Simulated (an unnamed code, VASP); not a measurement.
# Cross-check of SiC (Moissanite) between VASP and the unnamed code, part 3 of 3

Aim: how closely do two programs agree when they are given the same cell, functional and k mesh? The cell is taken from a series of runs on this material, whose earlier steps may have relaxed, scaled, displaced or heated it; both programs get it as it stands.

VASP 6.6.1 and the unnamed code.

So far: Starting point; VASP: zone-centre phonons, PBE.

### 3. The unnamed code: zone-centre phonons, PBE

Level of this step: the unnamed code beside VASP: Kohn-Sham DFT, plane waves, PBE (unnamed code).

The unnamed code runs on its PAW soft_1 files.

The same cell, functional and mesh now go to the unnamed code, which takes its cutoff from its data sets.

input.yaml reads:

```yaml
crystal:
  lattice:
    - [3.0918901757, 0.0, 0.0]
    - [-1.5459450878, 2.6776554378, 0.0]
    - [0.0, 0.0, 5.0742764745]
  atoms:
    - { symbol: C, position: [0.3333333333, 0.6666666667, 0.3804204306] }
    - { symbol: C, position: [0.6666666667, 0.3333333333, 0.8804204306] }
    - { symbol: Si, position: [0.3333333333, 0.6666666667, 0.0045795694] }
    - { symbol: Si, position: [0.6666666667, 0.3333333333, 0.5045795694] }
kpoints:
  mp_grid: { grid: [12, 12, 6] }
hamiltonian:
  xc: pbe
  pseudopotentials: { kind: paw, paw: { folder: soft_1 } }
scf:
  occupations: { method: fixed }
output:
  eigenvalues: true
phonons:
  method: dfpt
  dielectric: true
  rigid_motions: translations
  raman: true
```

The run is started by

```sh
$ dft run input.yaml --threads 4 --pin off --max-ram 16384MiB --backend cpu --events-out ev --progress --plain --runs-dir out
```

Numbers of over 12 decimals in the logs are rounded to 6 here.

What it wrote:

```text
Engine: dft, x86_64-unknown-linux-gnu
Pseudopotentials: kind: paw
Pseudopotential: C, paw, valence charge 4, recommended cutoff 420 eV (normal), soft_1/C.paw
Pseudopotential: Si, paw, valence charge 4, recommended cutoff 420 eV (normal), soft_1/Si.paw
Functional definition: PBE
  parameter kappa = 0.804
  parameter beta = 0.066725
  exchange = pbe_x(kappa = kappa, mu = beta*pi^2/3)
  correlation = pbe_c(beta = beta)
Crystal: 4 atoms, lattice volume = 42.010 Å³
Basis set: ecut = 420 eV, 809 PW (Γ), exchange–correlation on 48×48×72 points (8 copies of the dense FFT grid, shifted against one another)
Bands: 12, of which v1, the nominal top of the filled ones, is band 8 counted from 1 (7 counted from 0)
Symmetry: 12 space group operations
k-points: 242 of 864 (irreducible under 2 space group operations, time reversal used)
Non-local potential: C, projectors of the file, l = 0: 2, l = 1: 2, l = 2: 1
Non-local potential: Si, projectors of the file, l = 0: 2, l = 1: 2, l = 2: 1
PAW form: soft (Blöchl's): semilocal exchange-correlation on the pseudo side does not see the compensation charge
PAW one-centre angular grid: C, 110 points (default); XC on 64 Gauss nodes
PAW one-centre angular grid: Si, 110 points (default); XC on 64 Gauss nodes
Initial density: superposition of atomic densities (chi_scale 0.1, normalization cell, long waves kept (reshape's long-wave potential 0.00 eV rms))
Initial wavefunctions: pseudopotential atomic-orbital guess
Functional: x = pbe(κ = 0.804, μ = 0.219515), c = pbe(β = 0.066725)
SCF iter   1: F=—  HF=-1777.245568 eV  |F-HF|=—  |Δ(HF+E_count)|=         —  Δρ=1.36e-1  dr2=9.52e0  ethr=3.10e-3  ⟨swp⟩=4.3  Hψ=16917  notcnv=0  defer=448
preconditioner: auto → none  [insulator: Δε(μ)=4.350 eV  Ē_g=12.639 eV  n_scr=2 (ndim 8)  ℏωp=22.9 eV  f_vac=0.000  ε∞_Penn≈4.3]
SCF iter   2: F=—  HF=-1774.474178 eV  |F-HF|=—  |Δ(HF+E_count)|=    2.77e0  Δρ=4.92e-2  dr2=6.38e-1  ethr=3.10e-3  ⟨swp⟩=3.9  Hψ=8985  notcnv=0  defer=446
SCF iter   3: F=—  HF=-1774.318620 eV  |F-HF|=—  |Δ(HF+E_count)|=   1.56e-1  Δρ=1.96e-2  dr2=8.43e-2  ethr=3.10e-3  ⟨swp⟩=2.4  Hψ=5877  notcnv=0  defer=468
SCF iter   4: F=—  HF=-1774.314352 eV  |F-HF|=—  |Δ(HF+E_count)|=   4.27e-3  Δρ=1.43e-3  dr2=6.25e-4  ethr=5.27e-4  ⟨swp⟩=2.0  Hψ=3430  notcnv=0  defer=482
SCF iter   5: F=—  HF=-1774.314575 eV  |F-HF|=—  |Δ(HF+E_count)|=   2.23e-4  Δρ=2.37e-4  dr2=8.35e-6  ethr=3.90e-6  ⟨swp⟩=2.4  Hψ=5240  notcnv=0  defer=482
SCF iter   6: F=—  HF=-1774.314583 eV  |F-HF|=—  |Δ(HF+E_count)|=   7.63e-6  Δρ=6.61e-5  dr2=1.07e-6  ethr=5.22e-8  ⟨swp⟩=2.0  Hψ=4840  notcnv=0  defer=59
SCF iter   7: F=—  HF=-1774.314583 eV  |F-HF|=—  |Δ(HF+E_count)|=   3.35e-7  Δρ=1.35e-5  dr2=3.93e-8  ethr=6.66e-9  ⟨swp⟩=2.6  Hψ=4842  notcnv=0
SCF iter   8: F=-1774.314583 eV  HF=-1774.314583 eV  |F-HF|=1.82e-10  |Δ(HF+E_count)|=   9.97e-9  Δρ=7.14e-7  dr2=9.46e-11  ethr=1.00e-12  ⟨swp⟩=8.4  Hψ=25006  notcnv=0
SCF 1 converged in 8 iterations: F = -1774.314583 eV  dr2 = 9.46e-11
  greatest PAW one-centre occupation: 0.646 electrons in one spin orbital (limit 2), on the C atom at site 1 (counted from 0), in its partial waves of l = 0
DFPT response loops at Γ: preconditioner auto → Resta (q_TF=auto, 2.323 Å⁻¹)  ε∞=5.1 (no band partly filled); β = 1.00, the filter's whole step (`scf.mixing.beta` (0.50) is not read by the response loops at its default; to damp them type it under 1.00, their step now; it binds the ground state too); Broyden in place of MSR1
── the response to a field inside a basis, on 14×14×8 k-points: an SCF that follows is theirs, and a resumed run solves both again ──
Bands: 9, of which v1, the nominal top of the filled ones, is band 8 counted from 1 (7 counted from 0)
k-points: 224
Initial density: handed on by an earlier stage of this run
Initial wavefunctions: pseudopotential atomic-orbital guess (no wavefunctions were taken with the density)
Eigensolver: Dense (224 Hₖ)
SCF iter   1: F=—  HF=-1774.315958 eV  |F-HF|=—  |Δ(HF+E_count)|=         —  Δρ=9.42e-5  dr2=6.80e-7  ethr=1.00e-1
preconditioner: auto → none  [insulator: Δε(μ)=2.440 eV  Ē_g=10.095 eV  n_scr=2 (ndim 8)  ℏωp=22.9 eV  f_vac=0.000  ε∞_Penn≈6.2]
SCF iter   2: F=—  HF=-1774.315959 eV  |F-HF|=—  |Δ(HF+E_count)|=   1.19e-6  Δρ=4.61e-5  dr2=1.63e-7  ethr=4.25e-9
SCF iter   3: F=—  HF=-1774.315960 eV  |F-HF|=—  |Δ(HF+E_count)|=   4.34e-7  Δρ=1.03e-5  dr2=3.46e-8  ethr=1.02e-9
SCF iter   4: F=—  HF=-1774.315960 eV  |F-HF|=—  |Δ(HF+E_count)|=   4.52e-9  Δρ=1.04e-6  dr2=2.26e-10  ethr=2.16e-10
SCF iter   5: F=-1774.315960 eV  HF=-1774.315960 eV  |F-HF|=1.59e-12  |Δ(HF+E_count)|=  1.62e-10  Δρ=9.61e-8  dr2=1.42e-12  ethr=1.41e-12
SCF 1 converged in 5 iterations: F = -1774.315960 eV  dr2 = 1.42e-12
DFPT response loops at Γ: preconditioner auto → Resta (q_TF=auto, 2.323 Å⁻¹)  ε∞=5.0 (no band partly filled); β = 1.00, the filter's whole step (`scf.mixing.beta` (0.50) is not read by the response loops at its default; to damp them type it under 1.00, their step now; it binds the ground state too); Broyden in place of MSR1
DFPT response loops at Γ: mixed as the last ones told, above
SCF converged after 8 iterations
Free energy (F): -1774.314583 eV
Harris-Foulkes:  -1774.314583 eV  (|F-HF|=1.82e-10)
Internal energy: -1774.314583 eV  (E = F + TS)
E sigma→0 (E₀):  -1774.314583 eV
Fermi energy:    9.437098 eV
--- Per-component energies (eV) ---
  E_band       = 55.057913
  E_kinetic    = 265.257546
  E_local      = -194.517063  (includes V_loc(G=0)·N_el)
  E_nonlocal   = 89.966290
  E_hartree    = 64.878355
  E_xc         = -210.868385
  E_vxc        = -216.785139  (∫ρ·V_xc dr)
  E_paw        = -1223.128347  (= ΣΔE_a)
  E_vpaw       = -18.620490  (= ΣTr[D̂ρ^β])
  E_aug_tail   = 0.000106  (compensation charges beyond the density's cutoff)
  E_ewald      = -565.903086
  E_smearing   = -0.000000  (= −TS)
  E_closure    = 0.000000  (closes the sum)
  Σ components = -1774.314583   (vs F -1774.314583, Δ=0.00e0)
--- Band table (eV; the first three rows and the last of 242) ---
  k-point 0: bands = [... 4 lower, 8.1272, 9.3281, 9.4371, 9.4371, 14.1044, 15.4596, 16.0130, 16.0130]
  k-point 1: bands = [... 4 lower, 8.2025, 8.5923, 9.3346, 9.3346, 14.2297, 16.0048, 16.0620, 16.0620]
  k-point 2: bands = [... 4 lower, 8.4161, 8.4161, 9.0670, 9.0670, 14.5999, 15.9396, 16.2697, 16.2697]
  k-point 241: bands = [... 4 lower, 4.8743, 4.8743, 7.4009, 7.4009, 14.2139, 14.2139, 16.2530, 16.2530]
--- Phonons (Γ-DFPT): 4 representative perturbations + reference, on 242 of 864 k-points (Σ response iterations 12) ---
  k mesh reduced under 2 symmetry operations, with k and −k counted as one. Each operation leaves every solved perturbation unchanged. A smaller set is not considered because the run solves the response to a homogeneous field
  ASR residual: 1.946e-4 → 0.000e0 eV/Å²; symmetrization residual: 2.333e-5 eV/Å²
  ASR residual per site (eV/Å²): 1.25e-4 1.25e-4 1.95e-4 1.95e-4
  Γ frequencies (cm⁻¹): 0.00 0.00 0.00 256.71 256.71 584.60 742.83 742.83 749.57 778.38 778.38 815.08
  ε∞ (high-frequency dielectric tensor):
        6.956613    -0.000000    -0.000000
       -0.000000     6.956613    -0.000000
       -0.000000    -0.000000     7.319632
  ε⁰ (static dielectric tensor: ions relaxed, cell fixed):
       10.218824    -0.000000    -0.000000
       -0.000000    10.218824     0.000000
       -0.000000     0.000000    11.378475
  ε⁰ − ε∞ (ionic part):
        3.262210    -0.000000    -0.000000
       -0.000000     3.262210     0.000000
       -0.000000     0.000000     4.058844
  softest optical mode at Γ: 256.71 cm⁻¹; the repairs (sum rule, projections) moved no ω² at Γ by more than (3.03 cm⁻¹)²
  Born effective charges Z* (e; rows j = field, columns β = displacement):
    site 0:
        -2.66425    0.00000    0.00000
         0.00000   -2.66425    0.00000
         0.00000    0.00000   -2.86180
    site 1:
        -2.66425    0.00000    0.00000
         0.00000   -2.66425    0.00000
         0.00000    0.00000   -2.86180
    site 2:
         2.66425   -0.00000   -0.00000
        -0.00000    2.66425   -0.00000
        -0.00000   -0.00000    2.86180
    site 3:
         2.66425   -0.00000   -0.00000
        -0.00000    2.66425   -0.00000
        -0.00000   -0.00000    2.86180
  Z* charge neutrality: 4.937e-3 e pre-enforcement
  solved inside a basis spanned on kpoints, on 14×14×8 k-points transformed towards the longest dipole: ε∞ is read to err by 3.1e-2, Z* by 2.0e-2 e (field_mesh: kpoints solves on kpoints); Z* is corrected for what the basis lacks
  Raman tensors (in the event stream and the table raman_tensors.tsv): an entry may err by 1.8e-2 Å², one of the second-order susceptibility by 5.3e-2 pm/V (basis, points and sum rule); their sum over the sites missed zero by 1.755e-4 Å² ahead of its enforcement
  optical modes at Γ without the LO–TO term, one row a degenerate level:
      ω (cm⁻¹)  modes    IR ((D/Å)²/amu)  static Raman (Å⁴/amu)  depolarisation
        256.71      2             0.0000                 0.3031           0.750
        584.60      1             0.0000                 0.0000               —
        742.83      2             0.0000                25.4941           0.750
        749.57      1            44.9179                69.8532           0.746
        778.38      2            77.8610                19.3641           0.750
        815.08      1             0.0000                 0.0000               —
  optical modes at Γ + LO–TO along q̂ = [1.0000, 0.0000, 0.0000]:
      ω (cm⁻¹)  modes    IR ((D/Å)²/amu)  static Raman (Å⁴/amu)  depolarisation
        256.71      2             0.0000                 0.3031           0.750
        584.60      1             0.0000                 0.0000               —
        742.83      2             0.0000                25.4941           0.750
        749.57      1            44.9179                69.8532           0.746
        778.38      1            38.9305                 9.6821           0.750
        815.08      1             0.0000                 0.0000               —
        943.40      1            38.9305                39.2516           0.750
  optical modes at Γ + LO–TO along q̂ = [0.0000, 1.0000, 0.0000]:
      ω (cm⁻¹)  modes    IR ((D/Å)²/amu)  static Raman (Å⁴/amu)  depolarisation
        256.71      2             0.0000                 0.3031           0.750
        584.60      1             0.0000                 0.0000               —
        742.83      2             0.0000                25.4941           0.750
        749.57      1            44.9179                69.8532           0.746
        778.38      1            38.9305                 9.6821           0.750
        815.08      1             0.0000                 0.0000               —
        943.40      1            38.9305                39.2516           0.750
  optical modes at Γ + LO–TO along q̂ = [0.0000, 0.0000, 1.0000]:
      ω (cm⁻¹)  modes    IR ((D/Å)²/amu)  static Raman (Å⁴/amu)  depolarisation
        256.71      2             0.0000                 0.3031           0.750
        584.60      1             0.0000                 0.0000               —
        742.83      2             0.0000                25.4941           0.750
        778.38      2            77.8610                19.3641           0.750
        815.08      1             0.0000                 0.0000               —
        934.56      1            44.9179               134.1802           0.726
```

Elapsed: 2.9 min, on 4 threads of Intel Xeon Platinum 8259CL at 2.50GHz (Skylake/Cascade Lake), shared host; peak memory 1.7 GiB.

In the SCF lines HF is the Harris–Foulkes energy and dr2 the Hartree energy of the density residual, in eV; the loop may stop once dr2 is under the threshold and the program's other checks hold. Hψ counts applications of the Hamiltonian.

### 4. Side by side

Known differences besides the potentials themselves: fixed occupations in the unnamed code, narrow Gaussian smearing in VASP; VASP's response is taken on the typed mesh, the unnamed code refines its own for the field response alone; the cutoff is 420 eV in the unnamed code and 600 eV in VASP. Total energies have different zeros and are not compared.

Compared:

```csv
quantity,unnamed code,VASP,difference
ε∞ xx,6.96,6.96,-0.05 %
ε∞ yy,6.96,6.96,-0.05 %
ε∞ zz,7.32,7.32,-0.07 %
Born charge of C1 (mean of the diagonal) (e),-2.73,-2.71,-0.02
Born charge of Si3 (mean of the diagonal) (e),2.73,2.71,+0.02
optical mode 1 to 2 (cm⁻¹),256.7,257.1,-0.16 %
optical mode 3 (cm⁻¹),584.6,584.1,+0.09 %
optical mode 4 to 5 (cm⁻¹),742.8,742.8,+0.01 %
optical mode 6 (cm⁻¹),749.6,749.5,+0.01 %
optical mode 7 to 8 (cm⁻¹),778.4,778.5,-0.02 %
optical mode 9 (cm⁻¹),815.1,815.6,-0.06 %
```

Modes are paired by rising frequency, not by their patterns, so a pair may set unlike modes beside each other; they are those without the splitting of longitudinal modes.

### 5. What came out

| Item | Value |
| --- | --- |
| r.m.s. difference of the optical zone-centre modes, each program's sorted by frequency (zone-centre phonons, PBE) | 0.32 cm⁻¹ |

**Reading.** The r.m.s. difference of the optical zone-centre modes, each program's sorted by frequency is 0.32 cm⁻¹ (zone-centre phonons, PBE). Such differences can come from data sets, numerical settings and the points named under the comparisons, not from the functional's error against experiment.

[Lines on the potential files, build, host, timing and source positions are cut from VASP's logs without a mark.]

[Logs are printed without paths, hosts, clocks, repeated set-up lines and the standing remarks that a program may print on its own settings, such as how far it seeks lower states.]

[Hosts, paths, dates, database ids (printed as entryN), source tags and the programs' standing remarks are cut or masked in the printed files.]

[VASP runs that did not converge can be left out without a line of their own.]
